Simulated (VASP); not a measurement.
# Ca5Mg (P-6m2) in VASP: a series of runs, part 2 of 2

VASP 6.6.1. The steps go on from the part before.

### 3 Single point, PBEsol (strained)

INCAR reads:

```
SYSTEM = Ca5Mg
PREC     = Accurate       ! precision mode
ENCUT    = 520            ! plane-wave cutoff, eV
EDIFF    = 1E-6           ! SCF threshold, eV
ISMEAR   = 0              ! smearing method
SIGMA    = 0.1            ! smearing width, eV
LREAL    = .FALSE.        ! projectors in reciprocal space
LASPH    = .TRUE.         ! aspherical terms in the spheres
NELM     = 80             ! most SCF steps
ALGO     = Fast           ! electronic algorithm
ISIF     = 2              ! what is computed and relaxed
LWAVE    = .FALSE.        ! write WAVECAR
LCHARG   = .FALSE.        ! write CHGCAR
GGA      = PS             ! functional
NBANDS   = 35             ! bands
```

KPOINTS reads:

```
regular mesh
0
G
  12 12 2
  0 0 0
```

POSCAR reads:

```
Ca5Mg
1.0
    3.9796790233      0.0000000000      0.0000000000
   -1.9898395116      3.4465031331      0.0000000000
    0.0000000000      0.0000000000     19.4290412497
Ca Mg
5 1
Direct
    0.6666666700      0.3333333300      0.8512867761
    0.0000000000      0.0000000000      0.6741531805
    0.6666666700      0.3333333300      0.5000000000
    0.0000000000      0.0000000000      0.3258468195
    0.6666666700      0.3333333300      0.1487132239
    0.0000000000      0.0000000000      0.0000000000
```

Potentials or basis: VASP PAW PBE potentials, release 64 (Ca_sv, Mg).

On the command line:

```console
$ cat potpaw_PBE.64/Ca_sv/POTCAR potpaw_PBE.64/Mg/POTCAR > POTCAR
$ mpirun -np 1 vasp_std > vasp.out
```

OUTCAR:

```text
SYSTEM = Ca5Mg
   PREC = Accurate
   ENCUT = 520
   EDIFF = 1E-6
   ISMEAR = 0
   LREAL = .FALSE.
   LASPH = .TRUE.
   NELM = 80
   ISIF = 2
   GGA = PS

 ion  position               nearest neighbor table
   1  0.667  0.333  0.851-
   2  0.000  0.000  0.674-
   3  0.667  0.333  0.500-
   4  0.000  0.000  0.326-
   5  0.667  0.333  0.149-
   6  0.000  0.000  0.000-

  LATTYP: Found a hexagonal cell.
 ALAT       =     3.9796790233
 C/A-ratio  =     4.8820623814

  Lattice vectors:

 A1 = (   3.9796790233,   0.0000000000,   0.0000000000)
 A2 = (  -1.9898395116,   3.4465031331,   0.0000000000)
 A3 = (   0.0000000000,   0.0000000000,  19.4290412497)

Analysis of symmetry for initial positions (statically):
=====================================================================
 Subroutine PRICEL returns:
 Original cell was already a primitive cell.

 Routine SETGRP: Setting up the symmetry group for a
 hexagonal supercell.

 Subroutine GETGRP returns: Found 12 space group operations
 (whereof 12 operations were pure point group operations)
 out of a pool of 24 trial point group operations.

The static configuration has the point symmetry D_3h.

Analysis of symmetry for dynamics (positions and initial velocities):
=====================================================================
 Subroutine PRICEL returns:
 Original cell was already a primitive cell.

 Routine SETGRP: Setting up the symmetry group for a
 hexagonal supercell.

 Subroutine GETGRP returns: Found 12 space group operations
 (whereof 12 operations were pure point group operations)
 out of a pool of 24 trial point group operations.

The dynamic configuration has the point symmetry D_3h.

 Subroutine INISYM returns: Found 12 space group operations
 (whereof 12 operations are pure point group operations),
 and found     1 'primitive' translations

----------------------------------------------------------------------------------------

                                     Primitive cell

  volume of cell :     266.4883

  direct lattice vectors                    reciprocal lattice vectors
     3.979679023  0.000000000  0.000000000     0.251276546  0.145074582  0.000000000
    -1.989839512  3.446503133  0.000000000     0.000000000  0.290149163  0.000000000
     0.000000000  0.000000000 19.429041250     0.000000000  0.000000000  0.051469344

  length of vectors
     3.979679023  3.979679023 19.429041250     0.290149163  0.290149163  0.051469344

  position of ions in fractional coordinates (direct lattice)
     0.666666670  0.333333330  0.851286776
     0.000000000  0.000000000  0.674153180
     0.666666670  0.333333330  0.500000000
     0.000000000  0.000000000  0.325846820
     0.666666670  0.333333330  0.148713224
     0.000000000  0.000000000  0.000000000

  ion indices of the primitive-cell ions
   primitive index   ion index
                 1           1
                 2           2
                 3           3
                 4           4
                 5           5
                 6           6

----------------------------------------------------------------------------------------

 KPOINTS: regular mesh

Automatic generation of k-mesh.
 Grid dimensions read from file:
 generate k-points for:   12   12    2

 Generating k-lattice:

  Cartesian coordinates                     Fractional coordinates (reciprocal lattice)
     0.020939712  0.012089548  0.000000000     0.083333333  0.000000000  0.000000000
     0.000000000  0.024179097  0.000000000     0.000000000  0.083333333  0.000000000
     0.000000000  0.000000000  0.025734672     0.000000000  0.000000000  0.500000000

  Length of vectors
     0.024179097  0.024179097  0.025734672

  Shift w.r.t. Gamma in fractional coordinates (k-lattice)
     0.000000000  0.000000000  0.000000000

 Subroutine IBZKPT returns following result:
 ===========================================

 Found     38 irreducible k-points:

 Following reciprocal coordinates:
            Coordinates               Weight
  0.000000  0.000000  0.000000      1.000000
  0.083333  0.000000  0.000000      6.000000
  0.166667  0.000000  0.000000      6.000000
  0.250000  0.000000  0.000000      6.000000
  0.333333  0.000000  0.000000      6.000000
  0.416667  0.000000  0.000000      6.000000
[... 16 lines left out ...]
  0.250000  0.000000  0.500000      6.000000
  0.333333  0.000000  0.500000      6.000000
 [... further k-points ...]
   k-points           NKPTS =     38   k-points in BZ     NKDIM =     38   number of bands    NBANDS=     35
   number of dos      NEDOS =    301   number of ions     NIONS =      6
   total plane-waves  NPLWV = 135000
   dimension x,y,z NGX =    30 NGY =   30 NGZ =  150
   dimension x,y,z NGXF=    60 NGYF=   60 NGZF=  300
   ions per type =               5   1
   NGX,Y,Z   is equivalent  to a cutoff of  12.53, 12.53, 12.83 a.u.
   NGXF,Y,Z  is equivalent  to a cutoff of  25.06, 25.06, 25.67 a.u.
 SYSTEM =  Ca5Mg
   PREC   = accura    normal or accurate (medium, high low for compatibility)
   ISTART =      0    job   : 0-new  1-cont  2-samecut
   ICHARG =      2    charge: 1-file 2-atom 10-const
   ISPIN  =      1    spin polarized calculation?
   LNONCOLLINEAR =      F non collinear calculations
   LSORBIT =      F    spin-orbit coupling
   LASPH  =      T    aspherical Exc in radial PAW
   ENCUT  =  520.0 eV  38.22 Ry    6.18 a.u.   7.40  7.40 36.13*2*pi/ulx,y,z
   NELM   =     80;   NELMIN=  2; NELMDL= -5     # of ELM steps
   EDIFF  = 0.1E-05   stopping-criterion for ELM
   LREAL  =      F    real-space projection
   EDIFFG = 0.1E-04   stopping-criterion for IOM
   NSW    =      0    number of steps for IOM
   IBRION =     -1    ionic relax: 0-MD 1-quasi-New 2-CG
   NFREE  =      0    steps in history (QN), initial steepest desc. (CG)
   ISIF   =      2    stress and relaxation
   ISYM   =      2    0-nonsym 1-usesym 2-fastsym
   POTIM  = 0.5000    time-step for ionic-motion
   TEBEG  =    0.0;   TEEND  =   0.0 temperature during run
   PSTRESS=    0.0 pullay stress
   NELECT =      52.0000    total number of electrons
   NUPDOWN=      -1.0000    fix difference up-down
   EMIN   =  10.00;   EMAX   =-10.00  energy-range for DOS
   EFERMI =   0.00;   METHOD = LEGACY
   ISMEAR =     0;   SIGMA  =   0.10  broadening in eV -4-tet -1-fermi 0-gaus
   EFERMI_NEDOS =   21; number of points for ismear=-14 and -15
   IALGO  =     68    algorithm
   IMIX   =      4    mixing-type and parameters
     AMIX     =   0.40;   BMIX     =  1.00
     AMIX_MAG =   1.60;   BMIX_MAG =  1.00
  volume/ion in A,a.u.               =      44.41       299.73
  Fermi-wavevector in a.u.,A,eV,Ry     =   0.949547  1.794384 12.267557  0.901640
  Thomas-Fermi vector in A             =   2.077840
   LORBIT       =      0    0 simple, 1 ext, 2 COOP (PROOUT), +10 PAW based schemes
   GGA     = PS    functional components
   LHFCALC =     F    Hartree Fock is set to
   AEXX    =    0.0000 exact exchange contribution
   IVDW    =     0    specifies the selected vdW correction
   LEPSILON=     F    determine dielectric tensor
   LRPA    =     F    only Hartree local field effects (RPA)
 non-spin polarized calculation
 RMM-DIIS sequential band-by-band and
 Gauss-broadening in eV      SIGMA  =   0.10
  energy-cutoff  :      520.00
  volume of cell :      266.49
 maximum number of plane-waves:      7230
 NGX is ok and might be reduce to    30
   NGX = 15   NGY = 15   NGZ = 73

 number of electron      52.0000007 magnetization

 Free energy of the ion-electron system (eV)
  ---------------------------------------------------
  ext. energy  EPLUGINS =         0.00000000
  ---------------------------------------------------
  free energy    TOTEN  =       -11.92302868 eV

  energy without entropy =      -11.88778145  energy(sigma->0) =      -11.90540506

 E-fermi :   1.4712     XC(G=0):  -7.4885

 val. band max:        1.4682574009   @ k =   0.5000   0.0000   0.0000
 cond. band min:       1.4737455016   @ k =   0.3333   0.3333   0.0000
 fundamental gap:      0.0054881007
 Fermi energy:         1.4711741738

 k-point     1 :       0.0000    0.0000    0.0000
  band No.  band energies     occupation
      1     -40.6602      2.00000
      2     -40.6599      2.00000
      3     -40.6345      2.00000
      4     -40.5906      2.00000
      5     -40.5906      2.00000
      6     -21.7286      2.00000
[... 27 lines left out ...]
     34       3.6600      0.00000
     35       3.7092      0.00000
[... 843 lines left out ...]
      5     -40.5854      2.00000
      6     -21.7383      2.00000
[... 27 lines left out ...]
     34       2.9489      0.00000
     35       3.0133      0.00000

 [... further k-points ...]
[... 5 lines left out ...]
  --------------------------------------------------------------------------------------
  -------------------------------------------------------------------------------------
  Total       -3.4518887     -3.4518887     -4.8548319     -0.0000000      0.0000000      0.0000000
  in kB      -20.7534005    -20.7534005    -29.1881581     -0.0000000      0.0000000      0.0000000
  external PRESSURE =     -23.5649864 kB  Pullay stress =       0.0000000 kB

 VOLUME and BASIS-vectors are now :
 -----------------------------------------------------------------------------
  energy-cutoff  :      520.00
  volume of cell :      266.49
      direct lattice vectors                 reciprocal lattice vectors
     3.979679023  0.000000000  0.000000000     0.251276546  0.145074582  0.000000000
    -1.989839512  3.446503133  0.000000000     0.000000000  0.290149163  0.000000000
     0.000000000  0.000000000 19.429041250     0.000000000  0.000000000  0.051469344

 POSITION                                       TOTAL-FORCE (eV/Angst)
 -----------------------------------------------------------------------------------
      1.98984      1.14883     16.53969         0.000000      0.000000      0.050236
      0.00000      0.00000     13.09815        -0.000000     -0.000000      0.023728
      1.98984      1.14883      9.71452         0.000000     -0.000000     -0.000000
      0.00000      0.00000      6.33089        -0.000000     -0.000000     -0.023728
      1.98984      1.14883      2.88936        -0.000000      0.000000     -0.050236
      0.00000      0.00000      0.00000        -0.000000     -0.000000     -0.000000
 -----------------------------------------------------------------------------------
    total drift:                               -0.000055      0.000032      0.000000

  FREE ENERGIE OF THE ION-ELECTRON SYSTEM (eV)
  ---------------------------------------------------
  free  energy   TOTEN  =       -11.9230286770 eV

  energy  without entropy=      -11.8877814463  energy(sigma->0) =      -11.90540506
```

It took 6.4 min on 1 thread of Intel Xeon 6975P-C (Granite Rapids), shared host; peak memory 0.52 GiB.

What came out:

| Quantity | Value |
| --- | --- |
| Free energy | -11.9230 eV |
| Pressure | -2.4 GPa |
| Largest force | 0.050 eV/Å |
| Band gap on the k mesh | zero (bands 26 and 27 overlap by 0.56 eV) |

Forces in eV/Å, atoms in the order of the input:
```
Ca   0.000  0.000  0.050
Ca   0.000  0.000  0.024
Ca   0.000  0.000  0.000
Ca   0.000  0.000 -0.024
Ca   0.000  0.000 -0.050
Mg   0.000  0.000  0.000
```

Stress tensor (GPa, compression positive):
```
-2.08  0.00  0.00
 0.00 -2.08  0.00
 0.00  0.00 -2.92
```

Caveat: the cell differs from its parent crystal (strained); the PAW data sets were made with another functional, which shifts forces and pressure a little.
